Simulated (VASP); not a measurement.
# LaAs in VASP: a series of runs, part 2 of 3

VASP 6.6.1. Earlier steps stand in the parts before.

### Step 4. Electric field gradients, PBEsol (equal xy, yz and zx shear strains of +2 %)

File INCAR:

```
SYSTEM = LaAs
ALGO = Normal ; EDIFF = 1E-8
ENCUT = 520 ; GGA = PS
ISIF = 2 ; ISMEAR = -1
LASPH = .TRUE. ; LCHARG = .FALSE.
LEFG = .TRUE. ; LREAL = .FALSE.
LWAVE = .FALSE. ; NBANDS = 15
NELM = 60 ; PREC = Accurate
SIGMA = 0.05
```

File KPOINTS:

```
k-points
0
G
  12 12 12
  0 0 0
```

File POSCAR:

```
LaAs
1.0
    0.0612500000      3.0931250000      3.0931250000
    3.0931250000      0.0612500000      3.0931250000
    3.0931250000      3.0931250000      0.0612500000
La As
1 1
Direct
    0.0000000000      0.0000000000      0.0000000000
    0.5000000000      0.5000000000      0.5000000000
```

Potentials or basis: VASP PAW PBE potentials, release 64 (La, As).

Run with:

```bash
cat potpaw_PBE.64/La/POTCAR potpaw_PBE.64/As/POTCAR > POTCAR
mpirun -np 1 vasp_std > vasp.out
```

OUTCAR:

```text
SYSTEM = LaAs
   EDIFF = 1E-8
   ENCUT = 520
   GGA = PS
   ISIF = 2
   ISMEAR = -1
   LASPH = .TRUE.
   LREAL = .FALSE.
   NELM = 60
   PREC = Accurate

 ion  position               nearest neighbor table
   1  0.000  0.000  0.000-   2 3.06   2 3.06   2 3.06   2 3.06   2 3.06   2 3.06
   2  0.500  0.500  0.500-   1 3.06   1 3.06   1 3.06   1 3.06   1 3.06   1 3.06

  LATTYP: Found a trigonal (rhomboedric) cell.
 ALAT       =     4.3747681189
 COS(alpha) =     0.5197000882

  Lattice vectors:

 A1 = (   0.0612500000,   3.0931250000,   3.0931250000)
 A2 = (   3.0931250000,   0.0612500000,   3.0931250000)
 A3 = (   3.0931250000,   3.0931250000,   0.0612500000)

Analysis of symmetry for initial positions (statically):
=====================================================================
 Subroutine PRICEL returns:
 Original cell was already a primitive cell.

 Routine SETGRP: Setting up the symmetry group for a
 trigonal (rhombohedral) supercell.

[... 622 lines left out ...]
     0.061250000  3.093125000  3.093125000    -0.166531259  0.163297642  0.163297642
     3.093125000  0.061250000  3.093125000     0.163297642 -0.166531259  0.163297642
     3.093125000  3.093125000  0.061250000     0.163297642  0.163297642 -0.166531259

 POSITION                                       TOTAL-FORCE (eV/Angst)
 -----------------------------------------------------------------------------------
      0.00000      0.00000      0.00000        -0.000000      0.000000     -0.000000
      3.12375      3.12375      3.12375         0.000000     -0.000000      0.000000
 -----------------------------------------------------------------------------------
    total drift:                                0.000000      0.000000      0.000000

  FREE ENERGIE OF THE ION-ELECTRON SYSTEM (eV)
  ---------------------------------------------------
  free  energy   TOTEN  =       -13.5283074418 eV

  energy  without entropy=      -13.5268070376  energy(sigma->0) =      -13.52755724

 Electric field gradients (V/A^2)
---------------------------------------------------------------------
 ion       V_xx      V_yy      V_zz      V_xy      V_xz      V_yz
---------------------------------------------------------------------
   1      -0.000    -0.000    -0.000    -2.265    -2.265    -2.265
   2       0.000     0.000    -0.000     0.160     0.160     0.160
---------------------------------------------------------------------

 Electric field gradients after diagonalization (V/A^2)
 (convention: |V_zz| > |V_xx| > |V_yy|)
----------------------------------------------------------------------
 ion       V_xx      V_yy      V_zz     asymmetry (V_yy - V_xx)/ V_zz
----------------------------------------------------------------------
   1       2.265     2.265    -4.530       0.000
   2      -0.160    -0.160     0.320       0.000
----------------------------------------------------------------------

           NMR quadrupolar parameters

 Cq : quadrupolar parameter    Cq=e*Q*V_zz/h
 eta: asymmetry parameters     (V_yy - V_xx)/ V_zz
 Q  : nuclear electric quadrupole moment in mb (millibarn)
----------------------------------------------------------------------
 ion       Cq(MHz)       eta       Q (mb)
----------------------------------------------------------------------
   1      -0.011       0.000       1.000
   2       0.001       0.000       1.000
----------------------------------------------------------------------
```

OSZICAR:

```text
N       E                     dE             d eps       ncg     rms          rms(c)
DAV:   1     0.129765355165E+03    0.12977E+03   -0.57092E+03  5718   0.135E+03
DAV:   2     0.218362625102E+00   -0.12955E+03   -0.11765E+03  7070   0.196E+02
DAV:   3    -0.131045611384E+02   -0.13323E+02   -0.12897E+02  8090   0.997E+01
[... 12 lines left out ...]
DAV:  16    -0.135283073902E+02    0.31882E-06   -0.17409E-06 10813   0.739E-03    0.107E-03
DAV:  17    -0.135283074307E+02   -0.40500E-07   -0.15447E-07 10738   0.236E-03    0.511E-04
DAV:  18    -0.135283074588E+02   -0.28149E-07   -0.26018E-08  4987   0.123E-03    0.370E-04
DAV:  19    -0.135283074420E+02    0.16802E-07   -0.19588E-09  3206   0.561E-04    0.157E-04
DAV:  20    -0.135283074418E+02    0.22487E-09   -0.30473E-09  3150   0.490E-04
   1 F= -.13528307E+02 E0= -.13527557E+02  d E =-.150040E-02
```

stdout:

```text
POSCAR found type information on POSCAR LaAs
 POSCAR found :  2 types and       2 ions
 scaLAPACK will be used
 -----------------------------------------------------------------------------
|                                                                             |
|                                                                             |
|     You enforced a specific xc type in the INCAR file but a different       |
|     I HOPE YOU KNOW WHAT YOU ARE DOING!                                     |
|                                                                             |
 -----------------------------------------------------------------------------

 LDA part: xc-table for (Slater+PW92), standard interpolation
 POSCAR, INCAR and KPOINTS ok, starting setup
 FFT: planning ... GRIDC
 FFT: planning ... GRID_SOFT
 FFT: planning ... GRID
 WAVECAR not read
 entering main loop
ion   1

ion   2
```

Wall time 4.1 min (1 thread of Intel Xeon Platinum 8488C (Sapphire Rapids), shared host); peak memory 0.36 GiB.

What came out:

```yaml
Free_energy: -13.5283 eV
Pressure: -0.5 GPa
Band_gap_on_the_k_mesh: zero (band 8 reaches 6.15 eV, above the bottom of band 9 at 5.84 eV)
```

Electric field gradients, principal values (V/Å²):
```tsv
atom	least	middle	greatest (by size)
1 La	2.265	2.265	-4.530
2 As	-0.160	-0.160	0.320
```

Caveat: the cell differs from its parent crystal (equal xy, yz and zx shear strains of +2 %); without QUAD_EFG the Cq values of the log hold for a quadrupole moment of 1 mb, not for the nuclei; the PAW data sets were made with another functional, which shifts forces and pressure a little; spin-orbit coupling is left out, which moves the levels of the heavy elements.

### Step 5. Electric field gradients, PBEsol (zz strain of -2 %)

File INCAR:

```
SYSTEM = LaAs
PREC = Accurate
ENCUT = 520
EDIFF = 1E-8
ISMEAR = -1
SIGMA = 0.05
LREAL = .False.
LASPH = .True.
NELM = 100
ALGO = Normal
ISIF = 2
LWAVE = .False.
LCHARG = .False.
GGA = PS
LEFG = .True.
NBANDS = 15
```

File KPOINTS:

```
Automatic mesh
0
Gamma
  12 12 12
  0 0 0
```

File POSCAR:

```
LaAs
1.0
    0.0000000000      3.0625000000      3.0012500000
    3.0625000000      0.0000000000      3.0012500000
    3.0625000000      3.0625000000      0.0000000000
La As
1 1
Direct
    0.0000000000      0.0000000000      0.0000000000
    0.5000000000      0.5000000000      0.5000000000
```

Potentials or basis: VASP PAW PBE potentials, release 64 (La, As).

Run with:

```bash
cat potpaw_PBE.64/La/POTCAR potpaw_PBE.64/As/POTCAR > POTCAR
mpirun -np 1 vasp_std > vasp.out
```

OUTCAR:

```text
SYSTEM = LaAs
   PREC = Accurate
   ENCUT = 520
   EDIFF = 1E-8
   ISMEAR = -1
   LREAL = .False.
   LASPH = .True.
   NELM = 100
   ISIF = 2
   GGA = PS

 ion  position               nearest neighbor table
   1  0.000  0.000  0.000-   2 3.00   2 3.00   2 3.06   2 3.06   2 3.06   2 3.06
   2  0.500  0.500  0.500-   1 3.00   1 3.00   1 3.06   1 3.06   1 3.06   1 3.06

  LATTYP: Found a body centered tetragonal cell.
 ALAT       =     4.3310290348
 C/A-ratio  =     1.3859292911

  Lattice vectors:

 A1 = (   0.0000000000,  -3.0625000000,  -3.0012500000)
 A2 = (   0.0000000000,   3.0625000000,  -3.0012500000)
 A3 = (   3.0625000000,   0.0000000000,   3.0012500000)

Analysis of symmetry for initial positions (statically):
=====================================================================
 Subroutine PRICEL returns:
 Original cell was already a primitive cell.

 Routine SETGRP: Setting up the symmetry group for a
 body centered tetragonal supercell.

 Subroutine GETGRP returns: Found 16 space group operations
 (whereof 16 operations were pure point group operations)
 out of a pool of 16 trial point group operations.

The static configuration has the point symmetry D_4h.

Analysis of symmetry for dynamics (positions and initial velocities):
=====================================================================
 Subroutine PRICEL returns:
 Original cell was already a primitive cell.

 Routine SETGRP: Setting up the symmetry group for a
 body centered tetragonal supercell.

 Subroutine GETGRP returns: Found 16 space group operations
 (whereof 16 operations were pure point group operations)
 out of a pool of 16 trial point group operations.

The dynamic configuration has the point symmetry D_4h.

 Subroutine INISYM returns: Found 16 space group operations
 (whereof 16 operations are pure point group operations),
 and found     1 'primitive' translations

----------------------------------------------------------------------------------------

                                     Primitive cell

  volume of cell :      56.2969

  direct lattice vectors                    reciprocal lattice vectors
     0.000000000  3.062500000  3.001250000    -0.163265306  0.163265306  0.166597251
     3.062500000  0.000000000  3.001250000     0.163265306 -0.163265306  0.166597251
     3.062500000  3.062500000  0.000000000     0.163265306  0.163265306 -0.166597251

  length of vectors
     4.287937478  4.287937478  4.331029035     0.284720502  0.284720502  0.284720502

  position of ions in fractional coordinates (direct lattice)
     0.000000000  0.000000000  0.000000000
     0.500000000  0.500000000  0.500000000

  ion indices of the primitive-cell ions
   primitive index   ion index
                 1           1
                 2           2

----------------------------------------------------------------------------------------

 KPOINTS: Automatic mesh

Automatic generation of k-mesh.
 Grid dimensions read from file:
 generate k-points for:   12   12   12
[... 77 lines left out ...]
   EMIN   =  10.00;   EMAX   =-10.00  energy-range for DOS
   EFERMI =   0.00;   METHOD = LEGACY
   ISMEAR =    -1;   SIGMA  =   0.05  broadening in eV -4-tet -1-fermi 0-gaus
   EFERMI_NEDOS =   21; number of points for ismear=-14 and -15
   IALGO  =     38    algorithm
   IMIX   =      4    mixing-type and parameters
     AMIX     =   0.40;   BMIX     =  1.00
     AMIX_MAG =   1.60;   BMIX_MAG =  1.00
  volume/ion in A,a.u.               =      28.15       189.96
  Fermi-wavevector in a.u.,A,eV,Ry     =   1.076350  2.034006 15.762738  1.158529
  Thomas-Fermi vector in A             =   2.212232
   LORBIT       =      0    0 simple, 1 ext, 2 COOP (PROOUT), +10 PAW based schemes
   GGA     = PS    functional components
   LHFCALC =     F    Hartree Fock is set to
   AEXX    =    0.0000 exact exchange contribution
   IVDW    =     0    specifies the selected vdW correction
   LEPSILON=     F    determine dielectric tensor
   LRPA    =     F    only Hartree local field effects (RPA)
 non-spin polarized calculation
  energy-cutoff  :      520.00
  volume of cell :       56.30
 maximum number of plane-waves:      1540
   NGX = 15   NGY = 15   NGZ = 17

 number of electron      16.0000000 magnetization

 Free energy of the ion-electron system (eV)
  ---------------------------------------------------
  ext. energy  EPLUGINS =         0.00000000
  ---------------------------------------------------
  free energy    TOTEN  =       -13.52533803 eV

  energy without entropy =      -13.52374482  energy(sigma->0) =      -13.52454143

 E-fermi :   6.1690     XC(G=0):  -9.9179

 val. band max:        6.1386921113   @ k =   0.0833   0.0000   0.0833
 cond. band min:       6.2062533762   @ k =   0.3333   0.0000   0.3333
 fundamental gap:      0.0675612650
 Fermi energy:         6.1690079618

 k-point     1 :       0.0000    0.0000    0.0000
  band No.  band energies     occupation
      1     -25.7379      2.00000
      2      -9.3082      2.00000
      3      -9.2947      2.00000
      4      -9.2947      2.00000
      5      -3.7952      2.00000
      6       6.2631      0.26418
      7       6.2631      0.26418
      8       6.3409      0.06221
      9       7.7152      0.00000
     10       7.7152      0.00000
     11       7.8765      0.00000
     12       8.6573      0.00000
     13       8.7071      0.00000
     14       8.7473      0.00000
[... 401 lines left out ...]
      2      -9.9120      2.00000
      3      -9.4447      2.00000
      4      -9.3664      2.00000
      5      -2.5936      2.00000
      6       3.3030      2.00000
      7       4.5381      2.00000
      8       4.7106      2.00000
      9       8.4551      0.00000
     10       8.7451      0.00000
     11       8.8322      0.00000
     12       9.1251      0.00000
     13       9.1565      0.00000
     14       9.2361      0.00000
     15       9.2819      0.00000

 [... further k-points ...]
[... 5 lines left out ...]
  --------------------------------------------------------------------------------------
  -------------------------------------------------------------------------------------
  Total       -0.0147658     -0.0147658      1.1246617      0.0000000      0.0000000      0.0000000
  in kB       -0.4202258     -0.4202258     32.0072312      0.0000000      0.0000000      0.0000000
  external PRESSURE =      10.3889266 kB  Pullay stress =       0.0000000 kB

 VOLUME and BASIS-vectors are now :
 -----------------------------------------------------------------------------
  energy-cutoff  :      520.00
  volume of cell :       56.30
      direct lattice vectors                 reciprocal lattice vectors
     0.000000000  3.062500000  3.001250000    -0.163265306  0.163265306  0.166597251
     3.062500000  0.000000000  3.001250000     0.163265306 -0.163265306  0.166597251
     3.062500000  3.062500000  0.000000000     0.163265306  0.163265306 -0.166597251

 POSITION                                       TOTAL-FORCE (eV/Angst)
 -----------------------------------------------------------------------------------
      0.00000      0.00000      0.00000        -0.000000     -0.000000      0.000000
      3.06250      3.06250      3.00125         0.000000      0.000000     -0.000000
 -----------------------------------------------------------------------------------
    total drift:                                0.000000     -0.000000     -0.000000

  FREE ENERGIE OF THE ION-ELECTRON SYSTEM (eV)
  ---------------------------------------------------
  free  energy   TOTEN  =       -13.5253380271 eV

  energy  without entropy=      -13.5237448245  energy(sigma->0) =      -13.52454143

 Electric field gradients (V/A^2)
---------------------------------------------------------------------
 ion       V_xx      V_yy      V_zz      V_xy      V_xz      V_yz
---------------------------------------------------------------------
   1      14.732    14.732   -29.465    -0.000    -0.000    -0.000
   2       7.813     7.813   -15.625     0.000     0.000     0.000
---------------------------------------------------------------------

 Electric field gradients after diagonalization (V/A^2)
 (convention: |V_zz| > |V_xx| > |V_yy|)
----------------------------------------------------------------------
 ion       V_xx      V_yy      V_zz     asymmetry (V_yy - V_xx)/ V_zz
----------------------------------------------------------------------
   1      14.732    14.732   -29.465       0.000
   2       7.813     7.812   -15.625       0.000
----------------------------------------------------------------------

           NMR quadrupolar parameters

 Cq : quadrupolar parameter    Cq=e*Q*V_zz/h
 eta: asymmetry parameters     (V_yy - V_xx)/ V_zz
 Q  : nuclear electric quadrupole moment in mb (millibarn)
----------------------------------------------------------------------
 ion       Cq(MHz)       eta       Q (mb)
----------------------------------------------------------------------
   1      -0.071       0.000       1.000
   2      -0.038       0.000       1.000
----------------------------------------------------------------------
```

OSZICAR:

```text
N       E                     dE             d eps       ncg     rms          rms(c)
DAV:   1     0.129332750392E+03    0.12933E+03   -0.57076E+03  4922   0.136E+03
[... 23 lines left out ...]
DAV:  25    -0.135253381586E+02    0.59711E-06   -0.24899E-06  8532   0.127E-02    0.158E-03
DAV:  26    -0.135253380442E+02    0.11437E-06   -0.14445E-07  8388   0.288E-03    0.748E-04
DAV:  27    -0.135253379291E+02    0.11514E-06   -0.11787E-07  7186   0.275E-03    0.100E-03
DAV:  28    -0.135253379806E+02   -0.51499E-07   -0.10446E-07  7986   0.248E-03    0.521E-04
DAV:  29    -0.135253380167E+02   -0.36146E-07   -0.42941E-08  4410   0.128E-03    0.183E-04
DAV:  30    -0.135253380274E+02   -0.10648E-07   -0.28918E-09  2697   0.654E-04    0.714E-05
DAV:  31    -0.135253380271E+02    0.26171E-09   -0.12279E-09  2571   0.436E-04
   1 F= -.13525338E+02 E0= -.13524541E+02  d E =-.159320E-02
```

stdout:

```text
POSCAR found type information on POSCAR LaAs
 POSCAR found :  2 types and       2 ions
 scaLAPACK will be used
 -----------------------------------------------------------------------------
|                                                                             |
|                                                                             |
|     You enforced a specific xc type in the INCAR file but a different       |
|     I HOPE YOU KNOW WHAT YOU ARE DOING!                                     |
|                                                                             |
 -----------------------------------------------------------------------------

 LDA part: xc-table for (Slater+PW92), standard interpolation
 POSCAR, INCAR and KPOINTS ok, starting setup
 FFT: planning ... GRIDC
 FFT: planning ... GRID_SOFT
 FFT: planning ... GRID
 WAVECAR not read
 entering main loop
ion   1

ion   2
```

It took 3.8 min on 1 thread of Oxide Virtual Turin-like, shared host; peak memory 0.29 GiB.

What came out:

* Free energy: -13.5253 eV
* Pressure: 1.0 GPa
* Band gap on the k mesh: zero (band 8 reaches 6.34 eV, above the bottom of band 9 at 5.97 eV)

Stress tensor (GPa, compression positive):
```
-0.04  0.00  0.00
 0.00 -0.04  0.00
 0.00  0.00  3.20
```

Levels at points of the mesh, in eV from the Fermi level:
```tsv
k point	band 4	band 5	band 6	band 7	band 8	band 9	band 10	band 11	band 12	band 13
(0.00, 0.00, 0.00)	-15.46	-9.96	0.09	0.09	0.17	1.55	1.55	1.71	2.49	2.54
(0.50, 0.00, 0.00)	-15.50	-8.50	-3.30	-1.80	-1.79	2.38	2.71	2.72	2.99	3.00
(0.50, 0.50, 0.00)	-15.67	-9.60	-0.98	-0.28	-0.20	-0.20	2.82	2.85	2.96	2.96
(0.50, 0.00, 0.50)	-15.64	-9.60	-1.15	-0.27	-0.19	-0.09	2.83	2.88	2.93	2.95
```

Electric field gradients, principal values (V/Å²):
| atom | least | middle | greatest (by size) |
| --- | --- | --- | --- |
| 1 La | 14.732 | 14.732 | -29.465 |
| 2 As | 7.812 | 7.813 | -15.625 |

Caveat: the cell differs from its parent crystal (zz strain of -2 %); without QUAD_EFG the Cq values of the log hold for a quadrupole moment of 1 mb, not for the nuclei; the PAW data sets were made with another functional, which shifts forces and pressure a little; spin-orbit coupling is left out, which moves the levels of the heavy elements.

(Continued in part 3 of 3.)
